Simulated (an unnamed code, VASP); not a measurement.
## TiO2: VASP beside the unnamed code

One calculation is typed for both programs; each brings its own data sets. How far apart do they land? The cell is taken from a series of runs on this material, whose earlier steps may have relaxed, scaled, displaced or heated it; both programs get it as it stands.

Program: the unnamed code. Level of theory: plane waves, with VASP 6.6.1 beside it; LDA. Results are calculated unless marked as measured.

### 1. The structure

The structure is trigonal, space group P3_121 (No. 152). Conventional cell: a = 5.132 Å, b = 5.132 Å, c = 6.133 Å, α = 90.00°, β = 90.00°, γ = 120.00°. Nearest to Ti lie 4 O at 1.79 to 1.80 Å. Nearest to O lie 2 Ti at 1.79 to 1.80 Å. Farther neighbours and most contacts between anions are not listed.

### 2. The unnamed code: single point, LDA, pair 1

The unnamed code runs on its PAW soft_1 files.

A single point takes one fixed geometry, so differences don't come from the geometry; what else differs is listed under the comparison.

input.yaml

```yaml
crystal:
  lattice:
    - [5.13227, 0.0, 0.0]
    - [-2.566135, 4.4446761991, 0.0]
    - [0.0, 0.0, 6.133]
  atoms:
    - { symbol: Ti, position: [0.4516821313, 0.0, 0.3333333333] }
    - { symbol: Ti, position: [0.0, 0.4516821313, 0.6666666667] }
    - { symbol: Ti, position: [0.5483178687, 0.5483178687, 0.0] }
    - { symbol: O, position: [0.4050542126, 0.3014738483, 0.2327810549] }
    - { symbol: O, position: [0.6985261517, 0.1035803643, 0.5661143882] }
    - { symbol: O, position: [0.8964196357, 0.5949457874, 0.8994477215] }
    - { symbol: O, position: [0.3014738483, 0.4050542126, 0.7672189451] }
    - { symbol: O, position: [0.1035803643, 0.6985261517, 0.4338856118] }
    - { symbol: O, position: [0.5949457874, 0.8964196357, 0.1005522785] }
kpoints:
  mp_grid: { grid: [6, 6, 4] }
  band_path:
    path:
      - [0.0, 0.0, 0.0]
      - [0.5, 0.0, 0.0]
      - [0.33333333, 0.33333333, 0.0]
      - [0.0, 0.0, 0.5]
      - [0.5, 0.0, 0.5]
      - [0.33333333, 0.33333333, 0.5]
    npoints: 1
hamiltonian:
  xc: lda
  pseudopotentials: { kind: paw, paw: { folder: soft_1 }, xc_functional: pbe }
scf:
  occupations: { method: fermi_dirac, width: 0.02 }
  n_extra_bands: 7
output:
  eigenvalues: true
  forces: true
  stress: true
  write_density: true
  write_potential: true
  elf: true
  volumetric_format: npy
```

Command:

```bash
dft run input.yaml --threads 3 --pin off --max-ram 92160MiB --backend cuda --events-out ev --progress --plain --runs-dir out --devices 1 --max-vram 13GiB
```

Numbers of over 12 decimals in the logs are rounded to 6 here.

What it wrote:

```text
scf.n_extra_bands = 7 over 36 filled bands (N_el = 72.0): the run solves 43 bands
GPUs: using 1 of 1 available (devices: 1).
Engine: dft, x86_64-unknown-linux-gnu
Pseudopotentials: kind: paw
Pseudopotential: Ti, paw, valence charge 12, recommended cutoff 420 eV (normal), soft_1/Ti.paw
Pseudopotential: O, paw, valence charge 6, recommended cutoff 420 eV (normal), soft_1/O.paw
Functional definition: SPW92
  exchange = slater_x
  correlation = pw_c
device memory: the entry about to start is reckoned to put 2.2 GiB on a device that reports 41.1 GiB free (of which the cap on the GPU budget leaves the run 13.0 GiB)
GPU FFT provider: cuFFT
GPU libraries: cuBLAS 13.8.2, cuFFT 12.4.0, cuSOLVER 12.3.4
Crystal: 9 atoms, lattice volume = 139.902 Å³
Basis set: ecut = 420 eV, 2739 PW (Γ)
Bands: 43, of which v1, the nominal top of the filled ones, is band 36 counted from 1 (35 counted from 0)
Symmetry: 6 space group operations
Space group: P3121 (ITA 152), of the structure as read, at distance tolerance 5.2e-5 Å
k-points: 24 of 144 (time reversal used)
Non-local potential: Ti, projectors of the file, l = 0: 3, l = 1: 2, l = 2: 3, l = 3: 1
Non-local potential: O, projectors of the file, l = 0: 2, l = 1: 2, l = 2: 1
PAW form: soft (Blöchl's): semilocal exchange-correlation on the pseudo side does not see the compensation charge
PAW frozen core: Ti, regenerated for the run's functional, and the local potential with it (the file was generated under x = pbe(κ = 0.804, μ = 0.219515), c = pbe(β = 0.066725))
PAW frozen core: O, regenerated for the run's functional, and the local potential with it (the file was generated under x = pbe(κ = 0.804, μ = 0.219515), c = pbe(β = 0.066725))
PAW one-centre angular grid: Ti, 590 points (default); XC on 64 Gauss nodes
PAW one-centre angular grid: O, 110 points (default); XC on 64 Gauss nodes
Initial density: superposition of atomic densities (chi_scale 0.1, normalization cell, long waves kept (reshape's long-wave potential 0.01 eV rms))
Initial wavefunctions: pseudopotential atomic-orbital guess
GPU buffer pool allocated for 58320 grid points (all kernels)
GPU transforms: local potential and band sums: pruned to the plane-wave sphere, on 36×36×45
Functional: x = slater, c = lda
SCF iter   1: F=—  HF=-10695.911211 eV  |F-HF|=—  |Δ(HF+E_count)|=         —  Δρ=5.59e-2  dr2=6.11e0  ethr=3.10e-3  ⟨swp⟩=6.1  Hψ=3532  notcnv=0
preconditioner: auto → Resta (q_TF=auto, 2.442 Å⁻¹)  ε∞=6.2  [insulator: Δε(μ)=3.063 eV  Ē_g=9.508 eV  σ=0.020 eV  W_gap=1.00  n_scr=22 (ndim 8)  ℏωp=21.8 eV  f_vac=0.035  D(μ)=0.00/eV (n_scr^D=0)  ε∞_Penn≈6.2]
SCF iter   2: F=—  HF=-10694.387466 eV  |F-HF|=—  |Δ(HF+E_count)|=    1.52e0  Δρ=3.07e-2  dr2=1.92e0  ethr=3.10e-3  ⟨swp⟩=2.9  Hψ=1890  notcnv=0  defer=24
SCF iter   3: F=—  HF=-10693.903091 eV  |F-HF|=—  |Δ(HF+E_count)|=   4.84e-1  Δρ=2.54e-2  dr2=8.66e-1  ethr=2.67e-3  ⟨swp⟩=2.5  Hψ=1756  notcnv=0  defer=24
SCF iter   4: F=—  HF=-10693.769795 eV  |F-HF|=—  |Δ(HF+E_count)|=   1.33e-1  Δρ=8.17e-3  dr2=1.14e-1  ethr=1.20e-3  ⟨swp⟩=3.7  Hψ=2004  notcnv=0  defer=24
SCF iter   5: F=—  HF=-10693.758009 eV  |F-HF|=—  |Δ(HF+E_count)|=   1.18e-2  Δρ=2.25e-3  dr2=9.76e-3  ethr=1.58e-4  ⟨swp⟩=2.1  Hψ=1586  notcnv=0  defer=24
SCF iter   6: F=—  HF=-10693.761053 eV  |F-HF|=—  |Δ(HF+E_count)|=   3.04e-3  Δρ=4.26e-4  dr2=4.64e-4  ethr=1.36e-5  ⟨swp⟩=2.0  Hψ=1584  notcnv=0  defer=24
SCF iter   7: F=—  HF=-10693.760786 eV  |F-HF|=—  |Δ(HF+E_count)|=   2.68e-4  Δρ=7.41e-5  dr2=1.45e-5  ethr=6.45e-7  ⟨swp⟩=2.0  Hψ=1312  notcnv=0  defer=24
SCF iter   8: F=—  HF=-10693.761310 eV  |F-HF|=—  |Δ(HF+E_count)|=   5.25e-4  Δρ=3.63e-5  dr2=2.53e-6  ethr=2.01e-8  ⟨swp⟩=2.0  Hψ=1460  notcnv=0  defer=24
SCF iter   9: F=-10693.761310 eV  HF=-10693.761310 eV  |F-HF|=1.26e-8  |Δ(HF+E_count)|=   2.83e-8  Δρ=6.62e-6  dr2=9.34e-8  ethr=1.39e-10  ⟨swp⟩=18.1  Hψ=9719  notcnv=0
SCF 1 converged in 9 iterations: F = -10693.761310 eV  dr2 = 9.34e-8
  greatest PAW one-centre occupation: 0.998 electrons in one spin orbital (limit 2), on the Ti atom at site 2 (counted from 0), in its partial waves of l = 0
device memory: the entry about to start is reckoned to put 2.2 GiB on a device that reports 35.9 GiB free (of which the cap on the GPU budget leaves the run 13.0 GiB)
NSCF: frozen V_eff on 6 k-points
SCF converged after 9 iterations
Free energy (F): -10693.761310 eV
Harris-Foulkes:  -10693.761310 eV  (|F-HF|=1.26e-8)
Internal energy: -10693.761310 eV  (E = F + TS)
E sigma→0 (E₀):  -10693.761310 eV
Fermi energy:    4.337805 eV
--- Per-component energies (eV) ---
  E_band       = -955.110298
  E_kinetic    = 1843.987747
  E_local      = -7084.120450  (includes V_loc(G=0)·N_el)
  E_nonlocal   = 515.790137
  E_hartree    = 2765.450999
  E_xc         = -765.072110
  E_vxc        = -974.668088  (∫ρ·V_xc dr)
  E_paw        = -3889.230940  (= ΣΔE_a)
  E_vpaw       = -786.992874  (= ΣTr[D̂ρ^β])
  E_aug_tail   = 0.004394  (compensation charges beyond the density's cutoff)
  E_ewald      = -4082.130468
  E_core_change = 1.559381  (= ΣΔE_core)
  E_smearing   = -0.000000  (= −TS)
  E_closure    = -0.000000  (closes the sum)
  Σ components = -10693.761310   (vs F -10693.761310, Δ=0.00e0)
--- Forces (eV/Å), atoms counted from 1 ---
  atom   1  Ti    -0.00051156     0.00000000    -0.00000000
  atom   2  Ti     0.00025578    -0.00044302     0.00000000
  atom   3  Ti     0.00025578     0.00044302    -0.00000000
  atom   4  O     -0.00039921    -0.00108079     0.00044790
  atom   5  O      0.00113559     0.00019467     0.00044790
  atom   6  O     -0.00073639     0.00088612     0.00044790
  atom   7  O     -0.00073639    -0.00088612    -0.00044790
  atom   8  O     -0.00039921     0.00108079    -0.00044790
  atom   9  O      0.00113559    -0.00019467    -0.00044790
  max |Σ_I F_I| component: 9.22e-17 eV/Å
--- Stress (GPa, compression-positive) ---
        1.536954       0.000000       0.000000
        0.000000       1.536954      -0.000000
        0.000000      -0.000000      -1.840069
  P = ⅓ Tr σ = 0.4113 GPa (4.113 kbar)
--- Band table (eV; the first three rows and the last of 24) ---
  k-point 0: bands = [... 32 lower, 1.5934, 2.0705, 2.2025, 2.2025, 6.4267, 6.7919, 6.7919, 7.0508, ... 3 higher]
  k-point 1: bands = [... 32 lower, 1.7894, 2.2220, 2.2245, 2.3201, 6.3405, 6.5950, 6.7519, 6.9479, ... 3 higher]
  k-point 2: bands = [... 32 lower, 1.7580, 2.3442, 2.3584, 2.3584, 6.1380, 6.6919, 6.6919, 6.8197, ... 3 higher]
  k-point 23: bands = [... 32 lower, 1.7238, 1.9905, 1.9905, 2.2512, 6.9678, 6.9678, 7.0940, 7.3427, ... 3 higher]
```

The job ended after 6.9 s (1 × NVIDIA H100 80GB HBM3 (shared by up to 6 runs) with 3 threads of AMD EPYC 7R13 (Zen 3), shared host; peak memory 0.93 GiB).

The column dr2 measures how far the density is from self-consistency, as an energy; F and HF (Harris–Foulkes) agree once it is small.

### 3. VASP: single point, LDA, pair 1

The same cell, functional (in two slightly different forms), mesh and smearing now go to VASP, with its own data sets.

Lines of VASP's logs that name or quote its potential files are left out.

INCAR

```
SYSTEM = TiO2
PREC = Accurate
ENCUT = 600
EDIFF = 1E-06
NELM = 120
ISMEAR = -1
SIGMA = 0.02
LREAL = .FALSE.
ALGO = Normal
GGA = PW92
NBANDS = 45
LASPH = .TRUE.
LORBIT = 11
LWAVE = .FALSE.
LCHARG = .FALSE.
ISIF = 2
GGA_COMPAT = .FALSE.
EFERMI = MIDGAP
KPAR = 2
```

POSCAR

```
TiO2
1.0
    5.1322700000      0.0000000000      0.0000000000
   -2.5661350000      4.4446761991      0.0000000000
    0.0000000000      0.0000000000      6.1330000000
Ti O
3 6
Direct
    0.4516821313      0.0000000000      0.3333333333
    0.0000000000      0.4516821313      0.6666666667
    0.5483178687      0.5483178687      0.0000000000
    0.4050542126      0.3014738483      0.2327810549
    0.6985261517      0.1035803643      0.5661143882
    0.8964196357      0.5949457874      0.8994477215
    0.3014738483      0.4050542126      0.7672189451
    0.1035803643      0.6985261517      0.4338856118
    0.5949457874      0.8964196357      0.1005522785
```

KPOINTS

```
Automatic mesh
0
Gamma
6 6 4
0 0 0
```

The projector-augmented-wave data sets are Ti_sv and O (LDA family, release 64).

Command:

```bash
mpirun -np 2 vasp_std
```

What it wrote:

```text
[banner, memory and clock lines left out]
running    2 mpi-ranks, on    1 nodes
 distrk:  each k-point on    1 cores,    2 groups
 distr:  one band on    1 cores,    1 groups

 POSCAR found type information on POSCAR TiO
 POSCAR found :  2 types and       9 ions
|                                                                             |
|               ----> ADVICE to this user running VASP <----                  |
|                                                                             |
|     You enforced a specific xc type in the INCAR file but a different       |
|     [... a line on the potential file left out ...]
|     I HOPE YOU KNOW WHAT YOU ARE DOING!                                     |
|                                                                             |

 LDA part: xc-table for (Slater(with rela. corr.)+PW92), standard interpolation
 POSCAR, INCAR and KPOINTS ok, starting setup
 FFT: planning ... GRIDC
 FFT: planning ... GRID_SOFT
 FFT: planning ... GRID
 WAVECAR not read
 entering main loop
       N       E                     dE             d eps       ncg     rms          rms(c)
DAV:   1     0.110836894810E+04    0.11084E+04   -0.39563E+04  2184   0.193E+03
DAV:   2     0.100221946064E+03   -0.10081E+04   -0.97007E+03  2305   0.565E+02
DAV:   3    -0.941308040734E+02   -0.19435E+03   -0.19241E+03  2961   0.224E+02
DAV:   4    -0.108469758920E+03   -0.14339E+02   -0.14317E+02  3320   0.611E+01
DAV:   5    -0.109340457626E+03   -0.87070E+00   -0.87030E+00  3264   0.123E+01    0.440E+01
DAV:   6    -0.874628120460E+02    0.21878E+02   -0.18007E+02  3368   0.102E+02    0.180E+01
DAV:   7    -0.865743295090E+02    0.88848E+00   -0.40187E+01  3139   0.403E+01    0.125E+01
DAV:   8    -0.863209927075E+02    0.25334E+00   -0.47000E+00  2900   0.182E+01    0.322E+00
DAV:   9    -0.862429170144E+02    0.78076E-01   -0.91764E-01  3142   0.708E+00    0.132E+00
DAV:  10    -0.862486894021E+02   -0.57724E-02   -0.16739E-01  2913   0.355E+00    0.679E-01
DAV:  11    -0.862467346807E+02    0.19547E-02   -0.32790E-02  2865   0.158E+00    0.156E-01
DAV:  12    -0.862468998671E+02   -0.16519E-03   -0.15023E-03  2899   0.229E-01    0.488E-02
DAV:  13    -0.862468746682E+02    0.25199E-04   -0.22985E-04  3231   0.106E-01    0.125E-02
DAV:  14    -0.862468747466E+02   -0.78485E-07   -0.16488E-05  2915   0.257E-02    0.627E-03
DAV:  15    -0.862468746701E+02    0.76561E-07   -0.19419E-06  1758   0.800E-03
   1 F= -.86246875E+02 E0= -.86246875E+02  d E =0.000000E+00
```

OUTCAR, selected parts (step 3):

```text
ion  position               nearest neighbor table
   1  0.452  0.000  0.333-   4 1.79   8 1.79   9 1.80   5 1.80
   2  0.000  0.452  0.667-   7 1.79   5 1.79   6 1.80   8 1.80
   3  0.548  0.548  0.000-   6 1.79   9 1.79   7 1.80   4 1.80
   4  0.405  0.301  0.233-   1 1.79   3 1.80
   5  0.699  0.104  0.566-   2 1.79   1 1.80
   6  0.896  0.595  0.899-   3 1.79   2 1.80
   7  0.301  0.405  0.767-   2 1.79   3 1.80
   8  0.104  0.699  0.434-   1 1.79   2 1.80
   9  0.595  0.896  0.101-   3 1.79   1 1.80

  LATTYP: Found a hexagonal cell.
 ALAT       =     5.1322700000
 C/A-ratio  =     1.1949877929

 Subroutine GETGRP returns: Found  6 space group operations
 (whereof  2 operations were pure point group operations)

The static configuration has the point symmetry C_2 .
 The point group associated with its full space group is D_3 .

 Found     24 irreducible k-points:

   k-points           NKPTS =     24   k-points in BZ     NKDIM =     24   number of bands    NBANDS=     45

   dimension x,y,z NGX =    42 NGY =   42 NGZ =   50
   dimension x,y,z NGXF=    84 NGYF=   84 NGZF=  100

   ENCUT  =  600.0 eV  44.10 Ry    6.64 a.u.  10.25 10.25 12.25*2*pi/ulx,y,z

   NELECT =      72.0000    total number of electrons

 k-points in reciprocal lattice and weights: Automatic mesh
   0.00000000  0.00000000  0.00000000       0.007
   0.16666667  0.00000000  0.00000000       0.042
   0.33333333  0.00000000  0.00000000       0.042
   0.50000000  0.00000000  0.00000000       0.021
   0.16666667  0.16666667  0.00000000       0.042
   0.33333333  0.16666667  0.00000000       0.083
   0.33333333  0.33333333  0.00000000       0.014
   0.00000000  0.00000000  0.25000000       0.014
   0.16666667  0.00000000  0.25000000       0.042
[...]
0.33333333  0.16666667  0.50000000       0.083
   0.33333333  0.33333333  0.50000000       0.014

 average (electrostatic) potential at core
       1 -79.3562       2 -79.3562       3 -79.3562       4 -74.3654       5 -74.3654
       6 -74.3653       7 -74.3654       8 -74.3654       9 -74.3653

 E-fermi :   1.5252

 k-point     1 :       0.0000    0.0000    0.0000
  band No.  band energies     occupation
    ...
     32      -1.2364      2.00000
     33      -1.1910      2.00000
     34      -0.7170      2.00000
     35      -0.5796      2.00000
     36      -0.5796      2.00000
     37       3.6136      0.00000
     38       3.9754      0.00000
     39       3.9754      0.00000
     40       4.2361      0.00000
     41       4.2361      0.00000
    ...

 k-point     2 :       0.1667    0.0000    0.0000
  band No.  band energies     occupation
    ...
     32      -1.1724      2.00000
     33      -0.9708      2.00000
     34      -0.7492      2.00000
     35      -0.6938      2.00000
     36      -0.5435      2.00000
     37       3.6528      0.00000
     38       3.8581      0.00000
     39       3.9589      0.00000
     40       4.1960      0.00000
     41       4.3313      0.00000
    ...

 k-point     3 :       0.3333    0.0000    0.0000
  band No.  band energies     occupation
    ...
     32      -1.0975      2.00000
     33      -0.9807      2.00000
     34      -0.8978      2.00000
     35      -0.6841      2.00000
     36      -0.3727      2.00000
     37       3.6372      0.00000
     38       3.7082      0.00000
     39       3.9590      0.00000
     40       4.3212      0.00000
     41       4.6630      0.00000
    ...

  Total        1.8962563      1.8962563     -0.9317593      0.0000000     -0.0000000      0.0000000
  in kB       21.7162602     21.7162602    -10.6706709      0.0000000     -0.0000000      0.0000000
  external PRESSURE =      10.9206165 kB  Pullay stress =       0.0000000 kB

  energy-cutoff  :      600.00
  volume of cell :      139.90
      direct lattice vectors                 reciprocal lattice vectors
     5.132270000  0.000000000  0.000000000     0.194845556  0.112494134  0.000000000
    -2.566135000  4.444676199  0.000000000     0.000000000  0.224988268  0.000000000
     0.000000000  0.000000000  6.133000000     0.000000000  0.000000000  0.163052340

 POSITION                                       TOTAL-FORCE (eV/Angst)
 -----------------------------------------------------------------------------------
      2.31815      0.00000      2.04433         0.007244     -0.000000      0.000000
     -1.15908      2.00758      4.08867        -0.003622      0.006274     -0.000000
      1.40706      2.43710      0.00000        -0.003622     -0.006274      0.000000
      1.30522      1.33995      1.42765        -0.069511      0.022930      0.041384
      3.31922      0.46038      3.47198         0.014898     -0.071663      0.041384
      3.07396      2.64434      5.51631         0.054613      0.048734      0.041384
      0.50782      1.80033      4.70535         0.054613     -0.048734     -0.041384
     -1.26091      3.10472      2.66102        -0.069511     -0.022930     -0.041384
      0.75309      3.98430      0.61669         0.014898      0.071663     -0.041384
 -----------------------------------------------------------------------------------
    total drift:                                0.000011      0.000018      0.000000

  FREE ENERGIE OF THE ION-ELECTRON SYSTEM (eV)
  ---------------------------------------------------
  free  energy   TOTEN  =       -86.2468746701 eV

  energy  without entropy=      -86.2468746701  energy(sigma->0) =      -86.24687467

 total charge
# of ion       s       p       d       tot
------------------------------------------
    1        2.272   6.318   2.043  10.634
    2        2.272   6.318   2.043  10.634
    3        2.272   6.318   2.043  10.634
    4        1.568   3.472   0.000   5.040
    5        1.568   3.472   0.000   5.040
    6        1.568   3.472   0.000   5.040
    7        1.568   3.472   0.000   5.040
    8        1.568   3.472   0.000   5.040
    9        1.568   3.472   0.000   5.040
--------------------------------------------------
tot         16.226  39.788   6.129  62.143

[... 3 further parts left out ...]
```

This run has no spin polarisation, so a moment on Ti, if there is one, isn't seen.

### 4. Comparison

Known differences besides the potentials themselves: the cutoff is 420 eV in the unnamed code and 600 eV in VASP; VASP's log shows a relativistic correction to its local exchange, the unnamed code's none. Total energies have different zeros and are not compared.

The two programs side by side:

| quantity | unnamed code | VASP | difference |
| --- | --- | --- | --- |
| pressure (GPa) | 0.41 | 1.09 | -0.68 |
| gap on the k mesh (eV) | 3.623 | 3.590 | +0.033 |

Forces (eV/Å; atoms numbered as in POSCAR):

| atom | unnamed code x, y, z | VASP x, y, z |
| --- | --- | --- |
| Ti1 | -0.001, 0.000, 0.000 | 0.007, 0.000, 0.000 |
| Ti2 | 0.000, 0.000, 0.000 | -0.004, 0.006, 0.000 |
| Ti3 | 0.000, 0.000, 0.000 | -0.004, -0.006, 0.000 |
| O4 | 0.000, -0.001, 0.000 | -0.070, 0.023, 0.041 |
| O5 | 0.001, 0.000, 0.000 | 0.015, -0.072, 0.041 |
| O6 | -0.001, 0.001, 0.000 | 0.055, 0.049, 0.041 |
| O7 | -0.001, -0.001, 0.000 | 0.055, -0.049, -0.041 |
| O8 | 0.000, 0.001, 0.000 | -0.070, -0.023, -0.041 |
| O9 | 0.001, 0.000, 0.000 | 0.015, 0.072, -0.041 |

The forces differ by 40 meV/Å r.m.s., where the r.m.s. force is 0.001 eV/Å in the unnamed code and 0.040 eV/Å in VASP: the atoms lie near their places of rest in the unnamed code, so a percentage would say little (all taken over all components). A gap on the mesh is an upper bound, since the band edges may lie between its points.

(Part 1 of 2 ends here.)

[Lines on the potential files, build, host, timing and source positions are cut from VASP's logs without a mark.]

[Logs are printed without paths, hosts, clocks, repeated set-up lines and the standing remarks that a program may print on its own settings, such as how far it seeks lower states.]

[Hosts, paths, dates, database ids (printed as entryN), source tags and the programs' standing remarks are cut or masked in the printed files.]

[VASP runs that did not converge can be left out without a line of their own.]
